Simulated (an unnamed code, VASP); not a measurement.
**Ga2S3: VASP beside the unnamed code**

One calculation is typed for both programs; each brings its own data sets. How far apart do they land? The cell is taken from a series of runs on this material, whose earlier steps may have relaxed, scaled, displaced or heated it; both programs get it as it stands.

Method: plane waves, with VASP 6.6.1 beside it; LDA, in the unnamed code.

## (1) Starting point

It takes space group Imm2 (No. 44, orthorhombic). Conventional cell: a = 3.783 Å, b = 11.475 Å, c = 5.506 Å, α = 90.00°, β = 90.00°, γ = 90.00°. Ga has 4 S at 2.21 to 2.34 Å nearest. Nearest to S lie 3 Ga at 2.33 to 2.34 Å. S has 2 Ga at 2.21 Å nearest. Farther neighbours and most contacts between anions are not listed.

## (2) VASP: G0W0 gap, LDA

Quasiparticle shifts depend on high empty states and on the cores, so they are the hardest test of two PAW sets.

Lines of VASP's logs that name or quote its potential files are left out.

The run reads the wave functions of an earlier VASP run, which isn't shown here.

INCAR reads:

```
SYSTEM = Ga2S3
PREC = Accurate
ENCUT = 430
ISMEAR = 0
SIGMA = 0.01
LREAL = .FALSE.
GGA = CA
NBANDS = 448
ALGO = EVGW0
NELMGW = 1
ENCUTGW = 140
NOMEGA = 64
PRECFOCK = Fast
NBANDSGW = 32
LWAVE = .FALSE.
LCHARG = .FALSE.
```

POSCAR reads:

```
Ga2S3
1.0
   -1.8914278928      5.7377378584      2.7532440338
    1.8914278928     -5.7377378584      2.7532440338
    1.8914278928      5.7377378584     -2.7532440338
Ga S
2 3
Direct
    0.1662651347      0.0055492443      0.1607158905
    0.8448333538      0.0055492443      0.8392841095
    0.9312355879      0.2558359951      0.6753995928
    0.5804364023      0.2558359951      0.3246004072
    0.2272285312      0.2272285312      0.0000000000
```

KPOINTS reads:

```
Automatic mesh
0
Gamma
6 6 6
0 0 0
```

Potentials, in the order of the species: Ga_d_GW and S_GW (LDA family, release 64).

Run with:

```sh
$ mpirun -np 16 vasp_std
```

Numbers of over 12 decimals in the logs are rounded to 6 here.

The program printed:

```text
[banner, memory and clock lines left out]
running   16 mpi-ranks, on    1 nodes
 distrk:  each k-point on   16 cores,    1 groups
 distr:  one band on    1 cores,   16 groups

 POSCAR found type information on POSCAR GaS
 POSCAR found :  2 types and       5 ions
|                                                                             |
|           W    W    AA    RRRRR   N    N  II  N    N   GGGG   !!!           |
|           W    W   A  A   R    R  NN   N  II  NN   N  G    G  !!!           |
|           W    W  A    A  R    R  N N  N  II  N N  N  G       !!!           |
|           W WW W  AAAAAA  RRRRR   N  N N  II  N  N N  G  GGG   !            |
|           WW  WW  A    A  R   R   N   NN  II  N   NN  G    G                |
|           W    W  A    A  R    R  N    N  II  N    N   GGGG   !!!           |
|                                                                             |
|     For optimal performance we recommend to set                             |
|       NCORE = 2 up to number-of-cores-per-socket                            |
|     NCORE specifies how many cores store one orbital (NPAR=cpu/NCORE).      |
|     This setting can greatly improve the performance of VASP for DFT.       |
|     The default, NCORE=1 might be grossly inefficient on modern             |
|     multi-core architectures or massively parallel machines. Do your        |
|     Unfortunately you need to use the default for GW and RPA                |
|     calculations (for HF NCORE is supported but not extensively tested      |
|     yet).                                                                   |
|                                                                             |

|                                                                             |
|           W    W    AA    RRRRR   N    N  II  N    N   GGGG   !!!           |
|           W    W   A  A   R    R  NN   N  II  NN   N  G    G  !!!           |
|           W    W  A    A  R    R  N N  N  II  N N  N  G       !!!           |
|           W WW W  AAAAAA  RRRRR   N  N N  II  N  N N  G  GGG   !            |
|           WW  WW  A    A  R   R   N   NN  II  N   NN  G    G                |
|           W    W  A    A  R    R  N    N  II  N    N   GGGG   !!!           |
|                                                                             |
|     The default for ENCUTGWSOFT is different in this version of VASP.       |
|     please manually set ENCUTGWSOFT =140 in the INCAR file.                 |
|                                                                             |

 LDA part: xc-table for (Slater(with rela. corr.)+CA(PZ))
 , standard interpolation
 found WAVECAR, reading the header
 POSCAR, INCAR and KPOINTS ok, starting setup
 FFT: planning ... GRIDC
 FFT: planning ... GRID_SOFT
 FFT: planning ... GRID
 reading WAVECAR
 the WAVECAR file was read successfully
 initial charge from wavefunction

 The Fermi energy was updated, please check that it is located mid-gap
 values below the HOMO (VB) or above the LUMO (CB) will cause erroneous energies
 E-fermi :   3.0334

 calculate exact exchange contribution
 the WAVEDER file was read successfully
energies w=
    0.000    0.000    0.447    0.000    0.893    0.000    1.337    0.000
    1.778    0.000    2.216    0.000    2.649    0.000    3.077    0.000
    3.499    0.000    3.916    0.000    4.327    0.000    4.733    0.000
    5.132    0.000    5.527    0.000    5.916    0.000    6.301    0.000
    6.682    0.000    7.060    0.000    7.435    0.000    7.807    0.000
    8.179    0.000    8.549    0.000    8.920    0.000    9.292    0.000
    9.666    0.000   10.043    0.000   10.424    0.000   10.810    0.000
   11.202    0.000   11.602    0.000   12.011    0.000   12.430    0.000
   12.861    0.000   13.307    0.000   13.768    0.000   14.248    0.000
   14.749    0.000   15.273    0.000   15.825    0.000   16.407    0.000
   17.026    0.000   17.684    0.000   18.390    0.000   19.148    0.000
   19.970    0.000   20.864    0.000   21.843    0.000   22.922    0.000
   24.120    0.000   25.460    0.000   26.971    0.000   28.691    0.000
   30.669    0.000   32.972    0.000   35.686    0.000   38.936    0.000
   42.898    0.000   47.834    0.000   54.151    0.000   62.512    0.000
   74.090    0.000   91.153    0.000  118.746    0.000  170.831    0.000
 responsefunction array rank=     464
 LDA part: xc-table for (Slater(with rela. corr.)+CA(PZ))
 , standard interpolation

[...]
performed      13544000 updates of chi_q(r,r)
 total number of BLAS operations      22491.37 Gflops
NQ=   3    0.3333    0.0000   -0.0000,
|.........|.........|.........|.........|.........|.........|.........|.........
 performed      21721000 updates of chi_q(r,r)
 total number of BLAS operations      35975.43 Gflops
NQ=   4    0.5000   -0.0000    0.0000,
|.........|.........|.........|.........|.........|.........|.........|.........
 performed      28292000 updates of chi_q(r,r)
 total number of BLAS operations      46716.66 Gflops
NQ=   5    0.0000    0.1667   -0.0000,
|.........|.........|.........|.........|.........|.........|.........|.........
 performed      35953000 updates of chi_q(r,r)
[...]
|.........|.........|.........|.........|.........|.........|.........|.........
 performed     158623000 updates of chi_q(r,r)
 total number of BLAS operations     257843.39 Gflops
NQ=  19    0.3333    0.5000   -0.0000,
|.........|.........|.........|.........|.........|.........|.........|.........
 performed     168864000 updates of chi_q(r,r)
 total number of BLAS operations     274288.04 Gflops
NQ=  20    0.5000    0.5000    0.0000,
|.........|.........|.........|.........|.........|.........|.........|.........
 performed     175177000 updates of chi_q(r,r)
 total number of BLAS operations     284245.45 Gflops
NQ=  21    0.1667    0.1667    0.1667,
|.........|.........|.........|.........|.........|.........|.........|.........
 performed     185418000 updates of chi_q(r,r)
 total number of BLAS operations     300690.10 Gflops
NQ=  22    0.3333    0.1667    0.1667,
|.........|.........|.........|.........|.........|.........|.........|.........
 performed     194054000 updates of chi_q(r,r)
 total number of BLAS operations     314433.17 Gflops
NQ=  23   -0.1667    0.1667    0.1667,
|.........|.........|.........|.........|.........|.........|.........|.........
 performed     200568000 updates of chi_q(r,r)
 total number of BLAS operations     324939.80 Gflops
NQ=  24    0.1667    0.3333    0.1667,
|.........|.........|.........|.........|.........|.........|.........|.........
 performed     208802000 updates of chi_q(r,r)
 total number of BLAS operations     338161.88 Gflops
NQ=  25    0.3333    0.3333    0.1667,
|.........|.........|.........|.........|.........|.........|.........|.........
 performed     216549000 updates of chi_q(r,r)
 total number of BLAS operations     350601.34 Gflops
NQ=  26   -0.3333    0.3333    0.1667,
|.........|.........|.........|.........|.........|.........|.........|.........
 performed     224841000 updates of chi_q(r,r)
 total number of BLAS operations     363678.81 Gflops
NQ=  27   -0.1667    0.3333    0.1667,
|.........|.........|.........|.........|.........|.........|.........|.........
 performed     232502000 updates of chi_q(r,r)
 total number of BLAS operations     375980.16 Gflops
NQ=  28    0.5000    0.5000    0.1667,
|.........|.........|.........|.........|.........|.........|.........|.........
 performed     240794000 updates of chi_q(r,r)
 total number of BLAS operations     388940.07 Gflops
NQ=  29   -0.3333    0.5000    0.1667,
|.........|.........|.........|.........|.........|.........|.........|.........
 performed     251035000 updates of chi_q(r,r)
 total number of BLAS operations     405165.22 Gflops
NQ=  30   -0.1667    0.5000    0.1667,
|.........|.........|.........|.........|.........|.........|.........|.........
 performed     258696000 updates of chi_q(r,r)
 total number of BLAS operations     417411.72 Gflops
NQ=  31    0.3333   -0.3333    0.1667,
|.........|.........|.........|.........|.........|.........|.........|.........
 performed     266988000 updates of chi_q(r,r)
 total number of BLAS operations     431326.89 Gflops
NQ=  32    0.5000   -0.3333    0.1667,
|.........|.........|.........|.........|.........|.........|.........|.........
 performed     277229000 updates of chi_q(r,r)
 total number of BLAS operations     448066.51 Gflops
NQ=  33   -0.3333   -0.3333    0.1667,
|.........|.........|.........|.........|.........|.........|.........|.........
 performed     287470000 updates of chi_q(r,r)
 total number of BLAS operations     464291.66 Gflops
NQ=  34   -0.1667   -0.3333    0.1667,
|.........|.........|.........|.........|.........|.........|.........|.........
 performed     295131000 updates of chi_q(r,r)
 total number of BLAS operations     476813.65 Gflops
NQ=  35    0.1667   -0.1667    0.1667,
|.........|.........|.........|.........|.........|.........|.........|.........
 performed     301760000 updates of chi_q(r,r)
 total number of BLAS operations     487792.91 Gflops
NQ=  36    0.3333   -0.1667    0.1667,
|.........|.........|.........|.........|.........|.........|.........|.........
 performed     309937000 updates of chi_q(r,r)
 total number of BLAS operations     501040.41 Gflops
NQ=  37    0.5000   -0.1667    0.1667,
|.........|.........|.........|.........|.........|.........|.........|.........
 performed     318114000 updates of chi_q(r,r)
 total number of BLAS operations     513821.08 Gflops
NQ=  38   -0.3333   -0.1667    0.1667,
|.........|.........|.........|.........|.........|.........|.........|.........
 performed     326291000 updates of chi_q(r,r)
 total number of BLAS operations     527009.77 Gflops
NQ=  39   -0.1667   -0.1667    0.1667,
|.........|.........|.........|.........|.........|.........|.........|.........
 performed     332490000 updates of chi_q(r,r)
 total number of BLAS operations     537549.29 Gflops
NQ=  40   -0.3333    0.3333    0.3333,
|.........|.........|.........|.........|.........|.........|.........|.........
 performed     339004000 updates of chi_q(r,r)
 total number of BLAS operations     548102.78 Gflops
NQ=  41    0.5000    0.5000    0.3333,
|.........|.........|.........|.........|.........|.........|.........|.........
 performed     347296000 updates of chi_q(r,r)
 total number of BLAS operations     561298.32 Gflops
NQ=  42   -0.3333    0.5000    0.3333,
|.........|.........|.........|.........|.........|.........|.........|.........
 performed     354957000 updates of chi_q(r,r)
 total number of BLAS operations     573380.99 Gflops
NQ=  43    0.3333   -0.3333    0.3333,
|.........|.........|.........|.........|.........|.........|.........|.........
 performed     361586000 updates of chi_q(r,r)
 total number of BLAS operations     584263.93 Gflops
NQ=  44    0.5000   -0.3333    0.3333,
|.........|.........|.........|.........|.........|.........|.........|.........
 performed     369763000 updates of chi_q(r,r)
 total number of BLAS operations     597867.06 Gflops
NQ=  45   -0.3333   -0.3333    0.3333,
|.........|.........|.........|.........|.........|.........|.........|.........
 performed     375962000 updates of chi_q(r,r)
 total number of BLAS operations     608134.02 Gflops
NQ=  46    0.5000    0.5000    0.5000,
|.........|.........|.........|.........|.........|.........|.........|.........
 performed     381329000 updates of chi_q(r,r)
 total number of BLAS operations     616829.55 Gflops
 resolving degeneracies of screened two electron integrals

 calculate QP shifts <psi_nk| G(iteration)W_0 |psi_nk>: iteration 1
 entering main loop
```

Hardware: 16 MPI ranks of Intel Xeon Platinum 8488C (Sapphire Rapids), shared host.

OUTCAR, selected parts (step 2):

```text
ion  position               nearest neighbor table
   1  0.166  0.006  0.161-   5 2.21   4 2.33   3 2.34   3 2.34
   2  0.845  0.006  0.839-   5 2.21   3 2.33   4 2.34   4 2.34
   3  0.931  0.256  0.675-   2 2.33   1 2.34   1 2.34
   4  0.580  0.256  0.325-   1 2.33   2 2.34   2 2.34
   5  0.227  0.227  0.000-   1 2.21   2 2.21

  LATTYP: Found a body centered orthorhombic cell.
 ALAT       =     3.7828557856
 B/A-ratio  =     1.4556431383
 C/A-ratio  =     3.0335482945

 Subroutine GETGRP returns: Found  4 space group operations
 (whereof  4 operations were pure point group operations)

The static configuration has the point symmetry C_2v.

 Found     46 irreducible k-points:

   k-points           NKPTS =     46   k-points in BZ     NKDIM =    216   number of bands    NBANDS=    448

   dimension x,y,z NGX =    48 NGY =   48 NGZ =   48
   dimension x,y,z NGXF=    96 NGYF=   96 NGZF=   96

   ENCUT  =  430.0 eV  31.60 Ry    5.62 a.u.  11.23 11.23 11.23*2*pi/ulx,y,z

   NELECT =      44.0000    total number of electrons

  energy-cutoff  :      430.00
  volume of cell :      119.52
      direct lattice vectors                 reciprocal lattice vectors
    -1.891427893  5.737737858  2.753244034     0.000000000  0.087142357  0.181603953
     1.891427893 -5.737737858  2.753244034     0.264350548  0.000000000  0.181603953
     1.891427893  5.737737858 -2.753244034     0.264350548  0.087142357  0.000000000

 k-points in reciprocal lattice and weights: Automatic mesh
   0.00000000  0.00000000  0.00000000       0.005
   0.16666667  0.00000000 -0.00000000       0.019
   0.33333333  0.00000000 -0.00000000       0.019
   0.50000000 -0.00000000  0.00000000       0.009
   0.00000000  0.16666667 -0.00000000       0.019
   0.16666667  0.16666667 -0.00000000       0.037
   0.33333333  0.16666667  0.00000000       0.037
   0.50000000  0.16666667  0.00000000       0.037
  -0.33333333  0.16666667  0.00000000       0.037
[...]
-0.33333333 -0.33333333  0.33333333       0.009
   0.50000000  0.50000000  0.50000000       0.005

 E-fermi :   3.0334

 QP shifts <psi_nk| G(iteration)W_0 |psi_nk>: iteration 1
 for sc-GW calculations column KS-energies equals QP-energies in previous step
 and V_xc(KS)=  KS-energies - (<T + V_ion + V_H > + <T+V_H+V_ion>^1  + <V_x>^1)
 k-point   1 :       0.0000    0.0000    0.0000
  band No.  KS-energies  QP-energies   sigma(KS)   V_xc(KS)     V^pw_x(r,r')   Z            occupation Imag(sigma)
    ...
     19       0.2701      -0.3942     -14.2898     -13.3933     -16.1129       0.7410       2.0000       0.0597
     20       1.3621       0.6742     -14.5416     -13.6163     -16.2850       0.7434       2.0000       0.0538
     21       1.4531       0.7827     -14.4652     -13.5615     -16.1106       0.7419       2.0000       0.0527
     22       2.3189       1.5810     -14.1617     -13.1498     -16.0921       0.7292       2.0000       0.0600
     23       3.6094       4.2750     -10.8409     -11.6987      -7.4838       0.7760       0.0000      -0.0347
     24       4.5987       5.2936      -9.9987     -10.8928      -6.1021       0.7772       0.0000      -0.0502
     25       6.5189       7.1949      -9.6422     -10.5171      -5.4632       0.7727       0.0000      -0.0614
     26       7.4107       8.1581     -10.4005     -11.3866      -5.9616       0.7579       0.0000      -0.0725
    ...

 k-point   2 :       0.1667    0.0000   -0.0000
  band No.  KS-energies  QP-energies   sigma(KS)   V_xc(KS)     V^pw_x(r,r')   Z            occupation Imag(sigma)
    ...
     19       0.2108      -0.4521     -14.2772     -13.3837     -16.0930       0.7419       2.0000       0.0591
     20       0.8774       0.2030     -13.8501     -12.9361     -15.6303       0.7380       2.0000       0.0569
     21       1.2799       0.5988     -14.3772     -13.4587     -16.1109       0.7415       2.0000       0.0542
     22       2.3022       1.5598     -14.1209     -13.1017     -16.0753       0.7284       2.0000       0.0605
     23       4.0446       4.7149     -11.4010     -12.2730      -7.9896       0.7687       0.0000      -0.0355
     24       4.6161       5.3203     -10.1519     -11.0603      -6.2649       0.7751       0.0000      -0.0496
     25       6.4148       7.0932      -9.7730     -10.6516      -5.6216       0.7722       0.0000      -0.0601
     26       7.4293       8.1506     -10.2386     -11.1896      -5.8260       0.7586       0.0000      -0.0774
    ...

 k-point   3 :       0.3333    0.0000   -0.0000
  band No.  KS-energies  QP-energies   sigma(KS)   V_xc(KS)     V^pw_x(r,r')   Z            occupation Imag(sigma)
    ...
     19       0.0329      -0.6297     -14.2083     -13.3148     -16.0356       0.7416       2.0000       0.0590
     20       0.5806      -0.1289     -13.7956     -12.8267     -15.8111       0.7322       2.0000       0.0631
     21       1.0264       0.3455     -14.0219     -13.0989     -15.8254       0.7377       2.0000       0.0565
     22       2.2933       1.5446     -14.0947     -13.0637     -16.0861       0.7262       2.0000       0.0612
     23       4.3661       5.0945     -11.1604     -12.1081      -7.5123       0.7687       0.0000      -0.0412
     24       4.6386       5.3733     -10.8674     -11.8236      -7.0647       0.7683       0.0000      -0.0460
     25       6.1992       6.8713      -9.9125     -10.7827      -5.8042       0.7723       0.0000      -0.0584
     26       7.1121       7.7696      -9.8668     -10.7253      -5.6364       0.7658       0.0000      -0.0697
    ...

 k-point   4 :       0.5000   -0.0000    0.0000
  band No.  KS-energies  QP-energies   sigma(KS)   V_xc(KS)     V^pw_x(r,r')   Z            occupation Imag(sigma)
    ...
     19      -0.1652      -0.8291     -14.1342     -13.2377     -15.9809       0.7406       2.0000       0.0587
     20       0.5468      -0.1689     -13.5817     -12.5990     -15.6693       0.7283       2.0000       0.0653
     21       1.1304       0.4415     -14.1537     -13.2190     -15.9760       0.7371       2.0000       0.0570
     22       2.3003       1.5469     -14.1071     -13.0715     -16.1113       0.7274       2.0000       0.0614
     23       4.2342       4.9767     -10.6781     -11.6366      -7.0055       0.7745       0.0000      -0.0423
     24       4.7004       5.4570     -11.2745     -12.2649      -7.4905       0.7639       0.0000      -0.0448
     25       6.1080       6.7803      -9.9548     -10.8257      -5.8450       0.7719       0.0000      -0.0581
     26       7.0639       7.7027      -9.6548     -10.4854      -5.4397       0.7690       0.0000      -0.0692
    ...

[... 4 further parts left out ...]
```

(Part 1 of 2 ends here.)

[Lines on the potential files, build, host, timing and source positions are cut from VASP's logs without a mark.]

[Logs are printed without paths, hosts, clocks, repeated set-up lines and the standing remarks that a program may print on its own settings, such as how far it seeks lower states.]

[Hosts, paths, dates, database ids (printed as entryN), source tags and the programs' standing remarks are cut or masked in the printed files.]

[VASP runs that did not converge can be left out without a line of their own.]
